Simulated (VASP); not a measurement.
# B7W3 in VASP: single point with PBEsol

Aim: the single point of B7W3 with PBEsol.

Program: VASP 6.6.1. These are calculated values, not measurements. Logs are shortened: lines on timing, memory, paths and dates and some standing lists are left out, and cuts for length are marked.

## 1. The cell of the first run

The cell holds a slab with vacuum, 10 atoms: a = 3.010 Å, b = 3.317 Å, c = 25.951 Å, α = 90.00°, β = 90.00°, γ = 90.00°.

## 2. Single point, PBEsol

The input, INCAR:

```
SYSTEM = B7W3
ALGO     = Normal         ! electronic algorithm
DIPOL    = 0.5 0.5 0.478
EDIFF    = 1E-6           ! SCF threshold, eV
ENCUT    = 520            ! plane-wave cutoff, eV
GGA      = PS             ! functional
IDIPOL   = 3            
ISIF     = 2              ! what is computed and relaxed
ISMEAR   = 0              ! smearing method
LASPH    = .TRUE.         ! aspherical terms in the spheres
LCHARG   = .FALSE.        ! write CHGCAR
LDIPOL   = .TRUE.       
LREAL    = .FALSE.        ! projectors in reciprocal space
LWAVE    = .FALSE.        ! write WAVECAR
NBANDS   = 42             ! bands
NELM     = 100            ! most SCF steps
PREC     = Accurate       ! precision mode
SIGMA    = 0.1            ! smearing width, eV
```

The input, KPOINTS:

```
k-points
0
G
  10 9 1
  0 0 0
```

The input, POSCAR:

```
B7W3
1.0
    3.0098682810      0.0000000000      0.0000000000
    0.0000000000      3.3167931255      0.0000000000
    0.0000000000      0.0000000000     25.9509930490
B W
7 3
Direct
    0.0000000000      0.5000000000      0.3275404523
    0.0000000000      0.5000000000      0.3945031407
    0.5000000000      0.5000000000      0.4279844849
    0.5000043388      0.5000039736      0.4951705891
    0.0000023172      0.5000073116      0.5296947828
    0.0000035173      0.5000141051      0.6031284000
    0.5000042855      0.5000102289      0.6219710778
    0.5000000000      0.0000000000      0.3610217965
    0.0000049957      0.0000042896      0.4612350853
    0.5000012789      0.0000038708      0.5592685047
```

Potentials or basis: VASP PAW PBE potentials, release 64 (B, W_sv).

On the command line:

```sh
> cat potpaw_PBE.64/B/POTCAR potpaw_PBE.64/W_sv/POTCAR > POTCAR
> mpirun -np 1 vasp_std > vasp.out
```

OUTCAR:

```text
SYSTEM = B7W3
   EDIFF = 1E-6
   ENCUT = 520
   GGA = PS
   ISIF = 2
   ISMEAR = 0
   LASPH = .TRUE.
   LREAL = .FALSE.
   NELM = 100
   PREC = Accurate

 ion  position               nearest neighbor table
   1  0.000  0.500  0.328-   2 1.74   8 2.40   8 2.40   8 2.40   8 2.40
   2  0.000  0.500  0.395-   1 1.74   3 1.74   3 1.74   9 2.40   9 2.40   8 2.40   8 2.40   8 2.40
                             8 2.40
   3  0.500  0.500  0.428-   2 1.74   2 1.74   4 1.74   9 2.40   9 2.40   9 2.40   9 2.40   8 2.40
                             8 2.40
   4  0.500  0.500  0.495-   3 1.74   5 1.75   5 1.75  10 2.35  10 2.35   9 2.41   9 2.41   9 2.41
                             9 2.41
   5  0.000  0.500  0.530-   4 1.75   4 1.75   6 1.91  10 2.37  10 2.37  10 2.37  10 2.37   9 2.43
                             9 2.43
   6  0.000  0.500  0.603-   7 1.58   7 1.58   5 1.91  10 2.51  10 2.51  10 2.51  10 2.51
   7  0.500  0.500  0.622-   6 1.58   6 1.58  10 2.32  10 2.32
   8  0.500  0.000  0.361-   3 2.40   3 2.40   1 2.40   1 2.40   1 2.40   1 2.40   2 2.40   2 2.40
                             2 2.40   2 2.40   9 3.00   9 3.00
   9  0.000  0.000  0.461-   2 2.40   2 2.40   3 2.40   3 2.40   3 2.40   3 2.40   4 2.41   4 2.41
                             4 2.41   4 2.41   5 2.43   5 2.43  10 2.96  10 2.96   8 3.00   8 3.00
  10  0.500  0.000  0.559-   7 2.32   7 2.32   4 2.35   4 2.35   5 2.37   5 2.37   5 2.37   5 2.37
                             6 2.51   6 2.51   6 2.51   6 2.51   9 2.96   9 2.96

  LATTYP: Found a simple orthorhombic cell.
 ALAT       =     3.0098682810
 B/A-ratio  =     1.1019728493
 C/A-ratio  =     8.6219696765

  Lattice vectors:

 A1 = (   3.0098682810,   0.0000000000,   0.0000000000)
 A2 = (   0.0000000000,   3.3167931255,   0.0000000000)
 A3 = (   0.0000000000,   0.0000000000,  25.9509930490)

Analysis of symmetry for initial positions (statically):
=====================================================================
 Subroutine PRICEL returns:
 Original cell was already a primitive cell.

 Routine SETGRP: Setting up the symmetry group for a
 simple orthorhombic supercell.

 Subroutine GETGRP returns: Found  2 space group operations
 (whereof  2 operations were pure point group operations)
 out of a pool of  8 trial point group operations.

The static configuration has the point symmetry C_1h.

Analysis of symmetry for dynamics (positions and initial velocities):
=====================================================================
 Subroutine PRICEL returns:
 Original cell was already a primitive cell.

 Routine SETGRP: Setting up the symmetry group for a
 simple orthorhombic supercell.

 Subroutine GETGRP returns: Found  2 space group operations
 (whereof  2 operations were pure point group operations)
 out of a pool of  8 trial point group operations.

The dynamic configuration has the point symmetry C_1h.

 Subroutine INISYM returns: Found  2 space group operations
 (whereof  2 operations are pure point group operations),
 and found     1 'primitive' translations

----------------------------------------------------------------------------------------

                                     Primitive cell

  volume of cell :     259.0716

  direct lattice vectors                    reciprocal lattice vectors
     3.009868281  0.000000000  0.000000000     0.332240453  0.000000000  0.000000000
     0.000000000  3.316793125  0.000000000     0.000000000  0.301496042  0.000000000
     0.000000000  0.000000000 25.950993049     0.000000000  0.000000000  0.038534171

  length of vectors
     3.009868281  3.316793125 25.950993049     0.332240453  0.301496042  0.038534171

  position of ions in fractional coordinates (direct lattice)
     0.000000000  0.500000000  0.327540452
     0.000000000  0.500000000  0.394503141
     0.500000000  0.500000000  0.427984485
     0.500004339  0.500003974  0.495170589
     0.000002317  0.500007312  0.529694783
     0.000003517  0.500014105  0.603128400
     0.500004285  0.500010229  0.621971078
     0.500000000  0.000000000  0.361021796
     0.000004996  0.000004290  0.461235085
     0.500001279  0.000003871  0.559268505

  ion indices of the primitive-cell ions
   primitive index   ion index
                 1           1
                 2           2
                 3           3
                 4           4
                 5           5
                 6           6
                 7           7
                 8           8
                 9           9
                10          10

----------------------------------------------------------------------------------------

 KPOINTS: k-points

Automatic generation of k-mesh.
 Grid dimensions read from file:
 generate k-points for:   10    9    1

 Generating k-lattice:

  Cartesian coordinates                     Fractional coordinates (reciprocal lattice)
     0.033224045  0.000000000  0.000000000     0.100000000  0.000000000  0.000000000
     0.000000000  0.033499560  0.000000000     0.000000000  0.111111111  0.000000000
     0.000000000  0.000000000  0.038534171     0.000000000  0.000000000  1.000000000

  Length of vectors
     0.033224045  0.033499560  0.038534171

  Shift w.r.t. Gamma in fractional coordinates (k-lattice)
     0.000000000  0.000000000  0.000000000

 Subroutine IBZKPT returns following result:
 ===========================================

 Found     30 irreducible k-points:

 Following reciprocal coordinates:
            Coordinates               Weight
  0.000000  0.000000  0.000000      1.000000
  0.100000  0.000000  0.000000      2.000000
  0.200000  0.000000  0.000000      2.000000
  0.300000  0.000000  0.000000      2.000000
  0.400000  0.000000  0.000000      2.000000
  0.500000  0.000000  0.000000      1.000000
[... 16 lines left out ...]
  0.400000  0.333333  0.000000      4.000000
  0.500000  0.333333  0.000000      2.000000
 [... further k-points ...]
   k-points           NKPTS =     30   k-points in BZ     NKDIM =     30   number of bands    NBANDS=     42
   number of dos      NEDOS =    301   number of ions     NIONS =     10
   total plane-waves  NPLWV = 131712
   dimension x,y,z NGX =    24 NGY =   28 NGZ =  196
   dimension x,y,z NGXF=    48 NGYF=   56 NGZF=  392
   ions per type =               7   3
   NGX,Y,Z   is equivalent  to a cutoff of  13.26, 14.03, 12.56 a.u.
   NGXF,Y,Z  is equivalent  to a cutoff of  26.51, 28.07, 25.11 a.u.
 SYSTEM =  B7W3
   PREC   = accura    normal or accurate (medium, high low for compatibility)
   ISTART =      0    job   : 0-new  1-cont  2-samecut
   ICHARG =      2    charge: 1-file 2-atom 10-const
   ISPIN  =      1    spin polarized calculation?
   LNONCOLLINEAR =      F non collinear calculations
   LSORBIT =      F    spin-orbit coupling
   LASPH  =      T    aspherical Exc in radial PAW
   ENCUT  =  520.0 eV  38.22 Ry    6.18 a.u.   5.60  6.17 48.25*2*pi/ulx,y,z
   NELM   =    100;   NELMIN=  2; NELMDL= -5     # of ELM steps
   EDIFF  = 0.1E-05   stopping-criterion for ELM
   LREAL  =      F    real-space projection
   EDIFFG = 0.1E-04   stopping-criterion for IOM
   NSW    =      0    number of steps for IOM
   IBRION =     -1    ionic relax: 0-MD 1-quasi-New 2-CG
   NFREE  =      0    steps in history (QN), initial steepest desc. (CG)
   ISIF   =      2    stress and relaxation
   ISYM   =      2    0-nonsym 1-usesym 2-fastsym
   POTIM  = 0.5000    time-step for ionic-motion
   TEBEG  =    0.0;   TEEND  =   0.0 temperature during run
   PSTRESS=    0.0 pullay stress
   NELECT =      63.0000    total number of electrons
   NUPDOWN=      -1.0000    fix difference up-down
   EMIN   =  10.00;   EMAX   =-10.00  energy-range for DOS
   EFERMI =   0.00;   METHOD = LEGACY
   ISMEAR =     0;   SIGMA  =   0.10  broadening in eV -4-tet -1-fermi 0-gaus
   EFERMI_NEDOS =   21; number of points for ismear=-14 and -15
   IALGO  =     38    algorithm
   IMIX   =      4    mixing-type and parameters
     AMIX     =   0.40;   BMIX     =  1.00
     AMIX_MAG =   1.60;   BMIX_MAG =  1.00
  volume/ion in A,a.u.               =      25.91       174.83
  Fermi-wavevector in a.u.,A,eV,Ry     =   1.021837  1.930992 14.206542  1.044151
  Thomas-Fermi vector in A             =   2.155484
   LORBIT       =      0    0 simple, 1 ext, 2 COOP (PROOUT), +10 PAW based schemes
   GGA     = PS    functional components
   LHFCALC =     F    Hartree Fock is set to
   AEXX    =    0.0000 exact exchange contribution
   IVDW    =     0    specifies the selected vdW correction
   LEPSILON=     F    determine dielectric tensor
   LRPA    =     F    only Hartree local field effects (RPA)
 non-spin polarized calculation
 Gauss-broadening in eV      SIGMA  =   0.10
  energy-cutoff  :      520.00
  volume of cell :      259.07
 maximum number of plane-waves:      7019
 NGX is ok and might be reduce to    24
   NGX = 11   NGY = 13   NGZ = 97

 dipolmoment           0.000000      0.000000      0.006527 electrons x Angstroem

 number of electron      62.9999998 magnetization

 dipolmoment           0.000000      0.000000     -0.029458 electrons x Angstroem

 Free energy of the ion-electron system (eV)
  ---------------------------------------------------
  ext. energy  EPLUGINS =         0.00000000
  ---------------------------------------------------
  free energy    TOTEN  =       -88.21964661 eV

  energy without entropy =      -88.19122594  energy(sigma->0) =      -88.20543628

 E-fermi :   0.2214     XC(G=0):  -5.3026

 val. band max:        0.1927895756   @ k =   0.3000   0.4444   0.0000
 cond. band min:       0.2301730873   @ k =   0.5000   0.2222   0.0000
 fundamental gap:      0.0373835117
 Fermi energy:         0.2213912442

 k-point     1 :       0.0000    0.0000    0.0000
  band No.  band energies     occupation
      1     -74.8506      2.00000
      2     -74.6416      2.00000
      3     -74.4934      2.00000
      4     -39.2514      2.00000
      5     -39.1752      2.00000
      6     -38.9351      2.00000
[... 34 lines left out ...]
     41       3.4389      0.00000
     42       4.1325      0.00000

 k-point     2 :       0.1000    0.0000    0.0000
  band No.  band energies     occupation
      1     -74.8488      2.00000
      2     -74.6399      2.00000
      3     -74.4918      2.00000
      4     -39.2427      2.00000
      5     -39.1702      2.00000
      6     -38.9828      2.00000
[... 34 lines left out ...]
     41       3.3007      0.00000
     42       3.8286      0.00000

 k-point     3 :       0.2000    0.0000    0.0000
  band No.  band energies     occupation
      1     -74.8440      2.00000
      2     -74.6355      2.00000
      3     -74.4874      2.00000
      4     -39.2218      2.00000
      5     -39.1572      2.00000
      6     -39.0952      2.00000
[... 897 lines left out ...]
      4     -39.3061      2.00000
      5     -39.2580      2.00000
      6     -39.1925      2.00000
[... 34 lines left out ...]
     41       4.4774      0.00000
     42       4.8439      0.00000

 k-point    24 :       0.5000    0.3333    0.0000
  band No.  band energies     occupation
      1     -74.8276      2.00000
      2     -74.6204      2.00000
      3     -74.4720      2.00000
      4     -39.3432      2.00000
      5     -39.2522      2.00000
      6     -39.2016      2.00000
[... 34 lines left out ...]
     41       4.5260      0.00000
     42       4.8493      0.00000

 [... further k-points ...]

------------------------ aborting loop because EDIFF is reached ----------------------------------------

 vacuum level on the upper side and lower side of the slab       (xc-potential included)        -0.413         0.093

  FORCE on cell =-STRESS in cart. coord.  units (eV):
  Direction    XX          YY          ZZ          XY          YZ          ZX
  --------------------------------------------------------------------------------------
  -------------------------------------------------------------------------------------
  Total       -2.5958817    -10.9587973      0.1292273      0.0000000     -0.0003471      0.0000000
  in kB      -16.0537176    -67.7725178      0.7991806      0.0000000     -0.0021467      0.0000000
  external PRESSURE =     -27.6756849 kB  Pullay stress =       0.0000000 kB

 VOLUME and BASIS-vectors are now :
 -----------------------------------------------------------------------------
  energy-cutoff  :      520.00
  volume of cell :      259.07
      direct lattice vectors                 reciprocal lattice vectors
     3.009868281  0.000000000  0.000000000     0.332240453  0.000000000  0.000000000
     0.000000000  3.316793125  0.000000000     0.000000000  0.301496042  0.000000000
     0.000000000  0.000000000 25.950993049     0.000000000  0.000000000  0.038534171

 POSITION                                       TOTAL-FORCE (eV/Angst)
 -----------------------------------------------------------------------------------
      0.00000      1.65840      8.50000         0.000000      0.000035      0.439318
      0.00000      1.65840     10.23775         0.000000      0.000071     -0.052625
      1.50493      1.65840     11.10662         0.000000      0.000109      0.139467
      1.50495      1.65841     12.85017         0.000000      0.000018     -0.007018
      0.00001      1.65842     13.74611         0.000000     -0.000053      0.011256
      0.00001      1.65844     15.65178         0.000000     -0.000071      0.006677
      1.50495      1.65843     16.14077         0.000000     -0.000042      0.030291
      1.50493      0.00000      9.36887         0.000000     -0.000010     -0.587640
      0.00002      0.00001     11.96951         0.000000     -0.000207     -0.002454
      1.50494      0.00001     14.51357         0.000000      0.000151      0.022728
 -----------------------------------------------------------------------------------
    total drift:                               -0.020785     -0.000287     -0.000138

  FREE ENERGIE OF THE ION-ELECTRON SYSTEM (eV)
  ---------------------------------------------------
  free  energy   TOTEN  =       -88.2196466086 eV

  energy  without entropy=      -88.1912259436  energy(sigma->0) =      -88.20543628

 vacuum level on the upper side and lower side of the slab         5.178         5.688
```

Run time: 19 min. Hardware: 1 thread of Oxide Virtual Turin-like, shared host; peak memory 0.47 GiB.

What came out:

| Property | Result |
| --- | --- |
| Free energy | -88.2196 eV |
| Largest force | 0.588 eV/Å |

Forces on the atoms (eV/Å):
```
B    0.000  0.000  0.439
B    0.000  0.000 -0.053
B    0.000  0.000  0.139
B    0.000  0.000 -0.007
B    0.000  0.000  0.011
B    0.000  0.000  0.007
B    0.000  0.000  0.030
W    0.000  0.000 -0.588
W    0.000  0.000 -0.002
W    0.000  0.000  0.023
```

Caveat: the PAW data sets were made with another functional, which shifts forces and pressure a little; spin-orbit coupling is left out, which moves the levels of the heavy elements.
